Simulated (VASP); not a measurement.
Write the native input for VASP 6.6.1 that does the following.

- Task: single point
- Functional: r2SCAN
- Potentials or basis: VASP PAW PBE potentials, release 64 (Sc_sv, B)
- Cutoff: 520 eV
- k mesh: 8 × 8 × 8
- Occupations: gaussian, width 0.1 eV
- Spin: no spin polarisation
- Dipole correction: no
- Further INCAR settings: ALGO = Normal; EDIFF = 1e-07; NBANDS = 36

The system is ScB12.

```
Sc B
1.0
     0.00000    3.69971    3.69971
     3.69971    0.00000    3.69971
     3.69971    3.69971    0.00000
Sc B
1 12
Direct
  0.00000 0.00000 0.00000
  0.83861 0.16139 0.50000
  0.16139 0.83861 0.50000
  0.50000 0.83861 0.16139
  0.16139 0.50000 0.50000
  0.50000 0.50000 0.83861
  0.50000 0.50000 0.16139
  0.50000 0.83861 0.50000
  0.16139 0.50000 0.83861
  0.83861 0.50000 0.50000
  0.50000 0.16139 0.50000
  0.83861 0.50000 0.16139
  0.50000 0.16139 0.83861
```

The cell comes from a database or a generator and needn't be the stable form of this composition.

These files were run (other wordings do the same):

POSCAR

```
ScB12
1.0
    0.0000000000      3.6997143710      3.6997143710
    3.6997143710      0.0000000000      3.6997143710
    3.6997143710      3.6997143710      0.0000000000
Sc B
1 12
Direct
    0.0000000000      0.0000000000      0.0000000000
    0.8386092962      0.1613907038      0.5000000000
    0.1613907038      0.8386092962      0.5000000000
    0.5000000000      0.8386092962      0.1613907038
    0.1613907038      0.5000000000      0.5000000000
    0.5000000000      0.5000000000      0.8386092962
    0.5000000000      0.5000000000      0.1613907038
    0.5000000000      0.8386092962      0.5000000000
    0.1613907038      0.5000000000      0.8386092962
    0.8386092962      0.5000000000      0.5000000000
    0.5000000000      0.1613907038      0.5000000000
    0.8386092962      0.5000000000      0.1613907038
    0.5000000000      0.1613907038      0.8386092962
```

INCAR.step1

```
SYSTEM = ScB12
  PREC = Accurate
  ENCUT = 520
  ISMEAR = 0
  SIGMA = 0.1
  LREAL = .FALSE.
  LASPH = .TRUE.
  NELM = 100
  NBANDS = 36
  GGA = PE
  ALGO = Normal
  EDIFF = 1E-4
  LWAVE = .TRUE.
  LCHARG = .FALSE.
```

INCAR.step2

```
SYSTEM = ScB12
  PREC = Accurate
  ENCUT = 520
  EDIFF = 1E-7
  ISMEAR = 0
  SIGMA = 0.1
  LREAL = .FALSE.
  LASPH = .TRUE.
  NELM = 100
  ALGO = Normal
  ISIF = 2
  LWAVE = .FALSE.
  LCHARG = .FALSE.
  METAGGA = R2SCAN
  LMIXTAU = .TRUE.
  NBANDS = 36
  ISTART = 1
```

KPOINTS

```
regular mesh
0
G
  8 8 8
  0 0 0
```

Potentials or basis: VASP PAW PBE potentials, release 64 (Sc_sv, B).

The run is started by

```sh
$ cat potpaw_PBE.64/Sc_sv/POTCAR potpaw_PBE.64/B/POTCAR > POTCAR
$ cp INCAR.step1 INCAR
$ mpirun -np 1 vasp_std > vasp.out
$ cp INCAR.step2 INCAR
$ mpirun -np 1 vasp_std > vasp.out
```

Results of the run:

The pressure is 0.3 GPa and the band gap on the k mesh is none (metal or under the smearing width).

Caveat: the PAW data sets were made with another functional, which shifts forces and pressure a little.

It took 5.4 min on 1 thread of Intel(R) Xeon(R) Platinum 8488C (Sapphire Rapids), with other jobs on the host, peak memory 0.3 GiB.
